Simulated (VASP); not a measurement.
# Lu2PN with PBEsol + D4: from relaxation to properties, part 2 of 2

Wanted: the relaxed cell of Lu2PN and its properties. The cell is invented: it takes the structure of COD entry 9008846, GaP (space group 216 there), with some of its atoms replaced by other elements, volume scaled by an estimate. It may not be a known or stable phase.

VASP 6.6.1; PBEsol with D4, 4f electrons in the core; plane waves and PAW (Lu_3, P, N); invented cell.

Still holding for the runs below: The data set Lu_3 holds the 4f electrons frozen in the core, so no f bands or f moments appear.

So far, gap on the k-mesh (eV): step 2 (rough relaxation of the start cell) 0.966; step 3 (full relaxation (PBEsol + D4)) 0.944; step 4 (single point with fields (PBEsol + D4)) 0.944. The relaxed cell has a = 3.809, c = 20.010 Å (conventional setting).

## 6. Total and projected DOS (PBEsol + D4)

Here the states are counted by energy and projected on the atoms. The mesh is finer than in the run before.

Contents of INCAR:

```
SYSTEM = Lu2PN
PREC = Accurate
ENCUT = 520
EDIFF = 1E-06
NELM = 100
ISMEAR = -5
SIGMA = 0.05
LREAL = .FALSE.
ALGO = Normal
GGA = PS
IVDW = 13
NBANDS = 28
LORBIT = 11
LWAVE = .FALSE.
LCHARG = .FALSE.
KPAR = 2
NEDOS = 2001
```

Contents of POSCAR:

```
Lu2PN
1.0
    1.9043254838      1.0994631537      6.6700154170
   -1.9043254838      1.0994631537      6.6700154170
    0.0000000000     -2.1989263075      6.6700154170
Lu P N
2 1 1
Direct
    0.5161020881      0.5161020881      0.5161020881
    0.9890594139      0.9890594139      0.9890594139
    0.1194085307      0.1194085307      0.1194085307
    0.6254299674      0.6254299674      0.6254299674
```

Contents of KPOINTS:

```
Automatic mesh
0
Gamma
9 9 9
0 0 0
```

PAW data sets: Lu_3, P and N (PBE family, release 64).

The run is started by

```sh
> mpirun -np 2 vasp_std
```

It took 11 min on 2 MPI ranks of AMD EPYC 7R43, shared host; peak memory 0.97 GiB; 21 min of CPU time.

This step gave:

| Quantity | Value |
| --- | --- |
| irreducible k-points | 85 |
| Fermi energy | 2.490 eV |
| pressure | -0.02408 GPa |
| valence top at k | 0.4444, 0.4444, 0 |
| least direct gap at k | 0.4444, 0.4444, 0 |
| gap on the k-mesh | 0.9502 eV |
| least direct gap on the k-mesh | 0.9684 eV |

The density of states has structure finer than the step of the table below, so its rows give means over 1 eV, whole bins alone (the curve runs from -12.0 to 6.24 eV). Peaks (eV: height): total -2.6: 7.05, -2.0: 7.96, -0.1: 8.58, 4.8: 6.11; Lu d 3.4: 2.45, 4.2: 2.78, 4.8: 3.61, 5.4: 2.51; N p -3.3: 1.10, -2.6: 1.55, -2.0: 2.49, -1.1: 0.804; P p -2.6: 0.570, -1.1: 1.16, -0.1: 2.71; Lu p -2.6: 0.541, -2.0: 0.861, -1.1: 0.793, -0.1: 0.729.

States under -12.0 eV and over 6.2 eV are left out. Density of states against energy, zero at the valence-band top; means over each step; 7 of 8 lines; values in states/eV/cell:

| energy (eV) | total | Lu d | N p | P p | Lu p | Lu s | P s |
| --- | --- | --- | --- | --- | --- | --- | --- |
| -10 | 0 | 0 | 0 | 0 | 0 | 0 | 0 |
| -9 | 0.812 | 0.0295 | 8.2e-4 | 0.00101 | 0.0560 | 0.0623 | 0.382 |
| -8 | 1.19 | 0.0804 | 6.6e-4 | 7.4e-4 | 0.0959 | 0.0351 | 0.610 |
| -7 | 0 | 0 | 0 | 0 | 0 | 0 | 0 |
| -6 | 0 | 0 | 0 | 0 | 0 | 0 | 0 |
| -5 | 0 | 0 | 0 | 0 | 0 | 0 | 0 |
| -4 | 0.0493 | 0.00719 | 0.0112 | 0.00251 | 0.00156 | 0.00763 | 7.2e-5 |
| -3 | 3.65 | 0.475 | 0.815 | 0.242 | 0.253 | 0.493 | 0.0222 |
| -2 | 3.98 | 0.830 | 1.17 | 0.305 | 0.404 | 0.107 | 0.00639 |
| -1 | 2.62 | 0.487 | 0.346 | 0.542 | 0.344 | 0.0503 | 0.00856 |
| 0 | 1.69 | 0.368 | 0.0576 | 0.513 | 0.173 | 0.00947 | 5.7e-4 |
| 1 | 1.15 | 0.436 | 0.0358 | 0.0348 | 0.144 | 0.0207 | 0.00344 |
| 2 | 1.09 | 0.415 | 0.0324 | 0.0556 | 0.111 | 0.0302 | 0.00455 |
| 3 | 2.78 | 1.20 | 0.173 | 0.0973 | 0.226 | 0.0643 | 0.0102 |
| 4 | 2.96 | 1.57 | 0.158 | 0.0569 | 0.176 | 0.0497 | 0.0123 |
| 5 | 3.50 | 2.09 | 0.118 | 0.0666 | 0.200 | 0.0982 | 0.0145 |

The gap on this mesh is 0.95 eV. In the top eV of the valence band the largest shares in the PAW spheres are P p 28 %, Lu d 21 % and Lu p 11 %; in the lowest eV of the conduction band, Lu d 37 % and Lu p 12 %. The rest lies in smaller channels or between the spheres.

## 7. Electric field gradients (PBEsol + D4)

Field gradients probe how far the charge around each nucleus departs from cubic symmetry; LASPH keeps the non-spherical terms inside the spheres.

Contents of INCAR:

```
SYSTEM = Lu2PN
PREC = Accurate
ENCUT = 520
EDIFF = 1E-07
NELM = 100
ISMEAR = 0
SIGMA = 0.05
LREAL = .FALSE.
ALGO = Normal
GGA = PS
IVDW = 13
NBANDS = 20
LORBIT = 11
LWAVE = .FALSE.
LCHARG = .FALSE.
KPAR = 2
LEFG = .TRUE.
LASPH = .TRUE.
```

POSCAR is that of step 6.

Contents of KPOINTS:

```
Automatic mesh
0
Gamma
6 6 6
0 0 0
```

The run is started by

```sh
> mpirun -np 2 vasp_std
```

The job ended after 2.8 min (2 MPI ranks; peak memory 0.72 GiB; 5.5 min of CPU time).

Numbers from this step:

* SCF cycles: 15
* bands: 20
* irreducible k-points: 32
* free energy (TOTEN): -29.45 eV
* Fermi energy: 2.770 eV
* pressure: -0.01883 GPa
* valence top at k: 0.5, 0.5, 0
* least direct gap at k: 0.5, 0.5, 0
* gap on the k-mesh: 0.9456 eV
* least direct gap on the k-mesh: 0.9517 eV

Electric field gradients, by row:

| atom | Vxx (V/Å²) | Vyy (V/Å²) | Vzz (V/Å²) | asymmetry |
| --- | --- | --- | --- | --- |
| Lu1 | 70.14 | 70.13 | -140.3 | 0 |
| Lu2 | -54.27 | -54.25 | 108.5 | 0 |
| P3 | -15.75 | -15.75 | 31.5 | 0 |
| N4 | 8.627 | 8.627 | -17.25 | 0 |

The largest gradient, -140.27 V/Å², sits on Lu1; times the quadrupole moment of a nucleus that has one, it gives the coupling that NMR and NQR see.

## 8. Vibrations at Γ (PBEsol + D4)

Zone-centre modes test whether the atoms sit at a minimum within this cell. IBRION = 6 takes the force constants from differences of forces between displaced cells, so the forces must be tight.

Changes to INCAR since step 7:

```diff
@@ -3,3 +3,3 @@
 ENCUT = 520
-EDIFF = 1E-07
+EDIFF = 1E-08
 NELM = 100
@@ -16,3 +16,6 @@
 KPAR = 2
-LEFG = .TRUE.
-LASPH = .TRUE.
+IBRION = 6
+NFREE = 2
+POTIM = 0.015
+ISIF = 2
+NSW = 1
```

POSCAR is that of step 7.

KPOINTS is that of step 7.

The run is started by

```sh
> mpirun -np 2 vasp_std
```

Elapsed: 42 min, on 2 MPI ranks; peak memory 1.2 GiB.

The run was stopped at its time limit, by a STOPCAR file.

More ranks or a longer limit would be the way on.

## 9. Results

| Property | Result |
| --- | --- |
| relaxed volume | 20.95 Å³/atom |
| relaxed conventional cell a, b, c | 3.809, 3.809, 20.010 Å; angles 90.0, 90.0, 120.0° |
| space group after relaxing, within 0.02 Å | R3m (No. 160) |
| band gap | 0.944 eV, indirect (least direct gap of that run 0.950 eV) |
| gap among the points of the DOS mesh alone, an upper bound | 0.950 eV |
| largest field gradient Vzz | -140.27 V/Å² on Lu1 |

In words: With PBEsol + D4, Lu2PN relaxes to 20.95 Å³/atom in space group R3m (held by the symmetry of the run) and has an indirect gap of 0.944 eV. Not obtained: vibrations at Γ (PBEsol + D4), because the run hit its time limit. Bands along the symmetry lines (PBEsol + D4): On this path the gap is nearly direct (within 0.01 eV), 0.94 eV, with the valence top at F and the conduction bottom at Γ. Spin-orbit coupling is left out, and with elements this heavy it would split and shift bands near the edges, and it can change the kind of a small gap. No search among competing phases was made. All values are for a static lattice at zero temperature.

[Lines on the potential files, build, host, timing and source positions are cut from VASP's logs without a mark.]

[Logs are printed without paths, hosts, clocks, repeated set-up lines and the standing remarks that a program may print on its own settings, such as how far it seeks lower states.]

[Hosts, paths, dates, database ids (printed as entryN), source tags and the programs' standing remarks are cut or masked in the printed files.]

[A measured line is paired with the nearest computed mode of its activity, which favours agreement.]

[In band tables of VASP the shares of atoms and orbitals are scaled to a sum of 1 inside the atoms' spheres.]
